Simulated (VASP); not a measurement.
# Si (I4/mmm) in VASP: a series of runs

The runs below take Si through single point, with PBE+D4.

Everything below comes from runs of VASP 6.6.1. Logs are shortened: lines on timing, memory, paths and dates and some standing lists are left out, and cuts for length are marked.

## 1. The cell of the first run

It takes space group I4/mmm (No. 139, tetragonal). The conventional cell has a = 3.254 Å, b = 3.254 Å, c = 2.641 Å, α = 90.00°, β = 90.00°, γ = 90.00°. Si (site symmetry 4/mmm) has 14 Si at 2.64 to 3.25 Å within 3.5 Å.

## 2. Single point, PBE+D4

INCAR reads:

```
ALGO = Normal
EDIFF = 1E-6
ENCUT = 500
GGA = PE
GGA_COMPAT = False
ISIF = 2
ISMEAR = -1
IVDW = 13
LASPH = True
LCHARG = False
LREAL = False
LWAVE = False
NBANDS = 8
NELM = 120
PREC = Accurate
SIGMA = 0.15
```

KPOINTS reads:

```
k-points
0
Gamma
  4 4 4
```

POSCAR reads:

```
Si
1.0
   -1.6269150000      1.6269150000      1.3203300000
    1.6269150000     -1.6269150000      1.3203300000
    1.6269150000      1.6269150000     -1.3203300000
Si
1
Direct
    0.0000000000      0.0000000000      0.0000000000
```

Potentials or basis: VASP PAW PBE potentials, release 64 (Si).

Run with:

```sh
$ cat potpaw_PBE.64/Si/POTCAR > POTCAR
$ mpirun -np 1 vasp_std > vasp.out
```

OUTCAR:

```text
EDIFF = 1E-6
   ENCUT = 500
   GGA = PE
   ISIF = 2
   ISMEAR = -1
   IVDW = 13
   LASPH = True
   LREAL = False
   NELM = 120
   PREC = Accurate

 ion  position               nearest neighbor table
   1  0.000  0.000  0.000-

  LATTYP: Found a body centered tetragonal cell.
 ALAT       =     3.2538300000
 C/A-ratio  =     0.8115543836

  Lattice vectors:

 A1 = (  -1.6269150000,   1.6269150000,   1.3203300000)
 A2 = (   1.6269150000,  -1.6269150000,   1.3203300000)
 A3 = (   1.6269150000,   1.6269150000,  -1.3203300000)

Analysis of symmetry for initial positions (statically):
=====================================================================
 Subroutine PRICEL returns:
 Original cell was already a primitive cell.

 Routine SETGRP: Setting up the symmetry group for a
 body centered tetragonal supercell.

 Subroutine GETGRP returns: Found 16 space group operations
 (whereof 16 operations were pure point group operations)
 out of a pool of 16 trial point group operations.

The static configuration has the point symmetry D_4h.

Analysis of symmetry for dynamics (positions and initial velocities):
=====================================================================
 Subroutine PRICEL returns:
 Original cell was already a primitive cell.

 Routine SETGRP: Setting up the symmetry group for a
 body centered tetragonal supercell.

 Subroutine GETGRP returns: Found 16 space group operations
 (whereof 16 operations were pure point group operations)
 out of a pool of 16 trial point group operations.

The dynamic configuration has the point symmetry D_4h.

 Subroutine INISYM returns: Found 16 space group operations
 (whereof 16 operations are pure point group operations),
 and found     1 'primitive' translations

----------------------------------------------------------------------------------------

                                     Primitive cell

  volume of cell :      13.9789

  direct lattice vectors                    reciprocal lattice vectors
    -1.626915000  1.626915000  1.320330000     0.000000000  0.307330131  0.378693205
     1.626915000 -1.626915000  1.320330000     0.307330131  0.000000000  0.378693205
     1.626915000  1.626915000 -1.320330000     0.307330131  0.307330131  0.000000000

  length of vectors
     2.652729942  2.652729942  2.652729942     0.487709292  0.487709292  0.434630439

  position of ions in fractional coordinates (direct lattice)
     0.000000000  0.000000000  0.000000000

  ion indices of the primitive-cell ions
   primitive index   ion index
                 1           1

----------------------------------------------------------------------------------------

 KPOINTS: k-points

Automatic generation of k-mesh.
 Grid dimensions read from file:
 generate k-points for:    4    4    4

 Generating k-lattice:

  Cartesian coordinates                     Fractional coordinates (reciprocal lattice)
     0.000000000  0.076832533  0.094673301     0.250000000 -0.000000000  0.000000000
     0.076832533  0.000000000  0.094673301    -0.000000000  0.250000000  0.000000000
     0.076832533  0.076832533  0.000000000     0.000000000  0.000000000  0.250000000

  Length of vectors
     0.121927323  0.121927323  0.108657610

  Shift w.r.t. Gamma in fractional coordinates (k-lattice)
     0.000000000  0.000000000  0.000000000

 Subroutine IBZKPT returns following result:
 ===========================================

 Found     13 irreducible k-points:

 Following reciprocal coordinates:
            Coordinates               Weight
  0.000000  0.000000  0.000000      1.000000
  0.250000  0.000000  0.000000      8.000000
  0.500000  0.000000  0.000000      4.000000
  0.250000  0.250000  0.000000      8.000000
  0.500000  0.250000  0.000000     16.000000
 -0.250000  0.250000  0.000000      4.000000
  0.500000  0.500000  0.000000      2.000000
  0.250000  0.250000  0.250000      2.000000
 -0.250000  0.250000  0.250000      4.000000
  0.500000  0.500000  0.250000      4.000000
 -0.250000  0.500000  0.250000      8.000000
 -0.250000 -0.250000  0.250000      2.000000
  0.500000  0.500000  0.500000      1.000000
   k-points           NKPTS =     13   k-points in BZ     NKDIM =     13   number of bands    NBANDS=      8
   number of dos      NEDOS =    301   number of ions     NIONS =      1
   total plane-waves  NPLWV =   8000
   dimension x,y,z NGX =    20 NGY =   20 NGZ =   20
   dimension x,y,z NGXF=    40 NGYF=   40 NGZF=   40
   ions per type =               1
   NGX,Y,Z   is equivalent  to a cutoff of  12.53, 12.53, 12.53 a.u.
   NGXF,Y,Z  is equivalent  to a cutoff of  25.07, 25.07, 25.07 a.u.
 SYSTEM =  unknown system
   PREC   = accura    normal or accurate (medium, high low for compatibility)
   ISTART =      0    job   : 0-new  1-cont  2-samecut
   ICHARG =      2    charge: 1-file 2-atom 10-const
   ISPIN  =      1    spin polarized calculation?
   LNONCOLLINEAR =      F non collinear calculations
   LSORBIT =      F    spin-orbit coupling
   LASPH  =      T    aspherical Exc in radial PAW
   ENCUT  =  500.0 eV  36.75 Ry    6.06 a.u.   4.84  4.84  4.84*2*pi/ulx,y,z
   NELM   =    120;   NELMIN=  2; NELMDL= -5     # of ELM steps
   EDIFF  = 0.1E-05   stopping-criterion for ELM
   LREAL  =      F    real-space projection
   EDIFFG = 0.1E-04   stopping-criterion for IOM
   NSW    =      0    number of steps for IOM
   IBRION =     -1    ionic relax: 0-MD 1-quasi-New 2-CG
   NFREE  =      0    steps in history (QN), initial steepest desc. (CG)
   ISIF   =      2    stress and relaxation
   ISYM   =      2    0-nonsym 1-usesym 2-fastsym
   POTIM  = 0.5000    time-step for ionic-motion
   TEBEG  =    0.0;   TEEND  =   0.0 temperature during run
   PSTRESS=    0.0 pullay stress
   NELECT =       4.0000    total number of electrons
   NUPDOWN=      -1.0000    fix difference up-down
   EMIN   =  10.00;   EMAX   =-10.00  energy-range for DOS
   EFERMI =   0.00;   METHOD = LEGACY
   ISMEAR =    -1;   SIGMA  =   0.15  broadening in eV -4-tet -1-fermi 0-gaus
   EFERMI_NEDOS =   21; number of points for ismear=-14 and -15
   IALGO  =     38    algorithm
   IMIX   =      4    mixing-type and parameters
     AMIX     =   0.40;   BMIX     =  1.00
     AMIX_MAG =   1.60;   BMIX_MAG =  1.00
  volume/ion in A,a.u.               =      13.98        94.33
  Fermi-wavevector in a.u.,A,eV,Ry     =   1.078791  2.038620 15.834333  1.163791
  Thomas-Fermi vector in A             =   2.214739
   LORBIT       =      0    0 simple, 1 ext, 2 COOP (PROOUT), +10 PAW based schemes
   GGA     = PE    functional components
   LHFCALC =     F    Hartree Fock is set to
   AEXX    =    0.0000 exact exchange contribution
   IVDW    =    13    specifies the selected vdW correction
   LEPSILON=     F    determine dielectric tensor
   LRPA    =     F    only Hartree local field effects (RPA)
 non-spin polarized calculation
  energy-cutoff  :      500.00
  volume of cell :       13.98
 maximum number of plane-waves:       366
   NGX =  9   NGY =  9   NGZ =  9

 number of electron       3.9999999 magnetization

 Free energy of the ion-electron system (eV)
  ---------------------------------------------------
  ext. energy  EPLUGINS =         0.00000000
  ---------------------------------------------------
  free energy    TOTEN  =        -4.83047303 eV

  energy without entropy =       -4.80015394  energy(sigma->0) =       -4.81531349

 E-fermi :  10.2947     XC(G=0): -11.3253

 val. band max:       10.1428285202   @ k =  -0.2500   0.5000   0.2500
 cond. band min:      10.7055694232   @ k =  -0.2500   0.2500   0.0000
 fundamental gap:      0.5627409031
 Fermi energy:        10.2946856246

 k-point     1 :       0.0000    0.0000    0.0000
  band No.  band energies     occupation
      1      -4.1695      2.00000
      2      20.1542      0.00000
      3      20.7458      0.00000
      4      20.7458      0.00000
      5      23.5806      0.00000
      6      24.5035      0.00000
      7      25.8309      0.00000
      8      25.8309      0.00000

 k-point     2 :       0.2500    0.0000    0.0000
  band No.  band energies     occupation
      1      -2.0191      2.00000
      2      14.3251      0.00000
      3      16.2625      0.00000
      4      18.1662      0.00000
      5      19.8562      0.00000
      6      22.4421      0.00000
      7      28.0078      0.00000
      8      28.9091      0.00000

 k-point     3 :       0.5000    0.0000    0.0000
  band No.  band energies     occupation
      1       4.1093      2.00000
      2       4.5005      2.00000
      3      15.3972      0.00000
      4      16.8794      0.00000
      5      17.1748      0.00000
      6      19.9124      0.00000
      7      29.3721      0.00000
      8      32.1055      0.00000

 k-point     4 :       0.2500    0.2500    0.0000
  band No.  band energies     occupation
      1       2.6480      2.00000
      2       8.6960      1.99995
      3       9.6884      1.96549
      4      15.3843      0.00000
      5      21.3569      0.00000
      6      23.2089      0.00000
      7      27.5060      0.00000
      8      29.8653      0.00000

 k-point     5 :       0.5000    0.2500    0.0000
  band No.  band energies     occupation
      1       1.3203      2.00000
      2       7.9540      2.00000
      3      11.2766      0.00287
      4      17.3314      0.00000
      5      21.1792      0.00000
      6      26.7813      0.00000
      7      29.1617      0.00000
      8      30.1121      0.00000
[... 56 lines left out ...]
 k-point    11 :      -0.2500    0.5000    0.2500
  band No.  band energies     occupation
      1       4.5945      2.00000
      2       8.0808      2.00000
      3      10.1428      1.46697
      4      12.4023      0.00000
      5      18.0198      0.00000
      6      26.0115      0.00000
      7      26.5756      0.00000
      8      29.2159      0.00000

 k-point    12 :      -0.2500   -0.2500    0.2500
  band No.  band energies     occupation
      1       0.9907      2.00000
      2      12.9052      0.00000
      3      12.9052      0.00000
      4      13.8983      0.00000
      5      17.0254      0.00000
      6      25.2609      0.00000
      7      25.9427      0.00000
      8      25.9427      0.00000

 k-point    13 :       0.5000    0.5000    0.5000
  band No.  band energies     occupation
      1       8.1718      2.00000
      2       8.1718      2.00000
      3       9.0998      1.99931
      4      11.7551      0.00012
      5      14.7631      0.00000
      6      17.1642      0.00000
      7      35.9380      0.00000
      8      35.9380      0.00000

------------------------ aborting loop because EDIFF is reached ----------------------------------------

  DFT-D4 for vdW energy calculation

  Edisp (eV):   -0.45642

  FORCE on cell =-STRESS in cart. coord.  units (eV):
  Direction    XX          YY          ZZ          XY          YZ          ZX
  --------------------------------------------------------------------------------------
  -------------------------------------------------------------------------------------
  Total       0.00482     0.00482    -0.72453     0.00000    -0.00000     0.00000
  in kB       0.55286     0.55286   -83.04125     0.00000    -0.00000     0.00000
  external pressure =      -27.31 kB  Pullay stress =        0.00 kB

 VOLUME and BASIS-vectors are now :
 -----------------------------------------------------------------------------
  energy-cutoff  :      500.00
  volume of cell :       13.98
      direct lattice vectors                 reciprocal lattice vectors
    -1.626915000  1.626915000  1.320330000     0.000000000  0.307330131  0.378693205
     1.626915000 -1.626915000  1.320330000     0.307330131  0.000000000  0.378693205
     1.626915000  1.626915000 -1.320330000     0.307330131  0.307330131  0.000000000

 POSITION                                       TOTAL-FORCE (eV/Angst)
 -----------------------------------------------------------------------------------
      0.00000      0.00000      0.00000        -0.000000      0.000000      0.000000
 -----------------------------------------------------------------------------------
    total drift:                                0.000000     -0.000000     -0.000000

  FREE ENERGIE OF THE ION-ELECTRON SYSTEM (eV)
  ---------------------------------------------------
  free  energy   TOTEN  =        -5.2868958411 eV

  energy  without entropy=       -5.2565767519  energy(sigma->0) =       -5.27173630
```

Wall time 2.9 s (1 thread of AMD EPYC 7R43 (Zen 3), shared host); peak memory 0.08 GiB.

What came out:

- Free energy: -5.2869 eV
- Pressure: -2.7 GPa
- Band gap on the k mesh: zero (band 2 reaches 20.15 eV, above the bottom of band 3 at 8.14 eV)
- Dispersion energy per atom: -0.456 eV

Stress tensor (GPa, compression positive):
```
 0.06  0.00  0.00
 0.00  0.06  0.00
 0.00  0.00 -8.30
```

Caveat: the k points lie up to 0.77 Å⁻¹ apart; pairwise dispersion overbinds metals, which lowers pressure and volume.

## 3. Single point, PBE+D4

INCAR reads:

```
SYSTEM = Si
  PREC = Accurate
  ENCUT = 500
  EDIFF = 1E-6
  ISMEAR = -1
  SIGMA = 0.15
  LREAL = .FALSE.
  LASPH = .TRUE.
  NELM = 120
  ALGO = Normal
  ISIF = 2
  LWAVE = .FALSE.
  LCHARG = .FALSE.
  GGA = PE
  IVDW = 13
  NBANDS = 8
  GGA_COMPAT = .FALSE.
```

KPOINTS reads:

```
Automatic mesh
0
G
  5 5 5
  0 0 0
```

POSCAR is that of step 2.

Potentials or basis: VASP PAW PBE potentials, release 64 (Si).

Run with:

```sh
$ cat potpaw_PBE.64/Si/POTCAR > POTCAR
$ mpirun -np 1 vasp_std > vasp.out
```

OUTCAR:

```text
SYSTEM = Si
   PREC = Accurate
   ENCUT = 500
   EDIFF = 1E-6
   ISMEAR = -1
   LREAL = .FALSE.
   LASPH = .TRUE.
   NELM = 120
   ISIF = 2
   GGA = PE
   IVDW = 13

 ion  position               nearest neighbor table
   1  0.000  0.000  0.000-

  LATTYP: Found a body centered tetragonal cell.
 ALAT       =     3.2538300000
 C/A-ratio  =     0.8115543836

  Lattice vectors:

 A1 = (  -1.6269150000,   1.6269150000,   1.3203300000)
 A2 = (   1.6269150000,  -1.6269150000,   1.3203300000)
 A3 = (   1.6269150000,   1.6269150000,  -1.3203300000)

Analysis of symmetry for initial positions (statically):
=====================================================================
 Subroutine PRICEL returns:
 Original cell was already a primitive cell.

 Routine SETGRP: Setting up the symmetry group for a
 body centered tetragonal supercell.

 Subroutine GETGRP returns: Found 16 space group operations
 (whereof 16 operations were pure point group operations)
 out of a pool of 16 trial point group operations.

The static configuration has the point symmetry D_4h.

[... 152 lines left out ...]
 val. band max:       10.1497995631   @ k =  -0.4000  -0.4000   0.4000
 cond. band min:      10.5634917929   @ k =   0.2000   0.2000   0.2000
 fundamental gap:      0.4136922298
 Fermi energy:        10.2858543813

 k-point     1 :       0.0000    0.0000    0.0000
  band No.  band energies     occupation
      1      -4.1618      2.00000
      2      20.1593      0.00000
      3      20.7585      0.00000
      4      20.7585      0.00000
      5      23.5997      0.00000
      6      24.5430      0.00000
      7      25.8417      0.00000
      8      25.8417      0.00000
[... 177 lines left out ...]
 k-point    18 :      -0.4000   -0.4000    0.4000
  band No.  band energies     occupation
      1       8.6526      1.99996
      2       8.9402      1.99975
      3       8.9402      1.99975
      4      10.1498      1.42478
      5      12.5836      0.00000
      6      24.1939      0.00000
      7      32.4053      0.00000
      8      32.4053      0.00000

------------------------ aborting loop because EDIFF is reached ----------------------------------------

  DFT-D4 for vdW energy calculation

  Edisp (eV):   -0.45642

  FORCE on cell =-STRESS in cart. coord.  units (eV):
  Direction    XX          YY          ZZ          XY          YZ          ZX
  --------------------------------------------------------------------------------------
  -------------------------------------------------------------------------------------
  Total       0.49162     0.49162    -0.27510     0.00000    -0.00000     0.00000
  in kB      56.34647    56.34647   -31.53068     0.00000    -0.00000     0.00000
  external pressure =       27.05 kB  Pullay stress =        0.00 kB

 VOLUME and BASIS-vectors are now :
 -----------------------------------------------------------------------------
  energy-cutoff  :      500.00
  volume of cell :       13.98
      direct lattice vectors                 reciprocal lattice vectors
    -1.626915000  1.626915000  1.320330000     0.000000000  0.307330131  0.378693205
     1.626915000 -1.626915000  1.320330000     0.307330131  0.000000000  0.378693205
     1.626915000  1.626915000 -1.320330000     0.307330131  0.307330131  0.000000000

 POSITION                                       TOTAL-FORCE (eV/Angst)
 -----------------------------------------------------------------------------------
      0.00000      0.00000      0.00000        -0.000000      0.000000      0.000000
 -----------------------------------------------------------------------------------
    total drift:                                0.000000     -0.000000     -0.000000

  FREE ENERGIE OF THE ION-ELECTRON SYSTEM (eV)
  ---------------------------------------------------
  free  energy   TOTEN  =        -5.2288682700 eV

  energy  without entropy=       -5.1942938967  energy(sigma->0) =       -5.21158108
```

OSZICAR:

```text
N       E                     dE             d eps       ncg     rms          rms(c)
DAV:   1    -0.258059944442E+01   -0.25806E+01   -0.19944E+03   304   0.387E+02
DAV:   2    -0.477507692952E+01   -0.21945E+01   -0.21243E+01   440   0.285E+01
DAV:   3    -0.478910268026E+01   -0.14026E-01   -0.14019E-01   336   0.227E+00
DAV:   4    -0.478911638419E+01   -0.13704E-04   -0.13704E-04   456   0.741E-02
DAV:   5    -0.478911638545E+01   -0.12687E-08   -0.48446E-09   336   0.352E-04    0.291E+00
DAV:   6    -0.477860378133E+01    0.10513E-01   -0.29562E-03   344   0.247E-01    0.163E+00
DAV:   7    -0.477246058738E+01    0.61432E-02   -0.62093E-03   344   0.358E-01    0.130E-01
DAV:   8    -0.477244504701E+01    0.15540E-04   -0.28261E-05   416   0.413E-02    0.823E-03
DAV:   9    -0.477244546265E+01   -0.41564E-06   -0.33739E-07   328   0.328E-03
   1 F= -.52288683E+01 E0= -.52115811E+01  d E =-.345744E-01
```

stdout:

```text
POSCAR found type information on POSCAR Si
 POSCAR found :  1 types and       1 ions
 scaLAPACK will be used
 LDA part: xc-table for (Slater+PW92), standard interpolation
 POSCAR, INCAR and KPOINTS ok, starting setup
 FFT: planning ... GRIDC
 FFT: planning ... GRID_SOFT
 FFT: planning ... GRID
 WAVECAR not read
 entering main loop
```

It took 3.8 s on 1 thread of AMD EPYC 7R43 (Zen 3), shared host; peak memory 0.08 GiB.

What came out:

| Property | Result |
| --- | --- |
| Free energy | -5.2289 eV |
| Pressure | 2.7 GPa |
| Band gap on the k mesh | zero (band 2 reaches 20.16 eV, above the bottom of band 3 at 8.94 eV) |
| Dispersion energy per atom | -0.456 eV |

Caveat: the k points lie up to 0.61 Å⁻¹ apart; pairwise dispersion overbinds metals, which lowers pressure and volume.
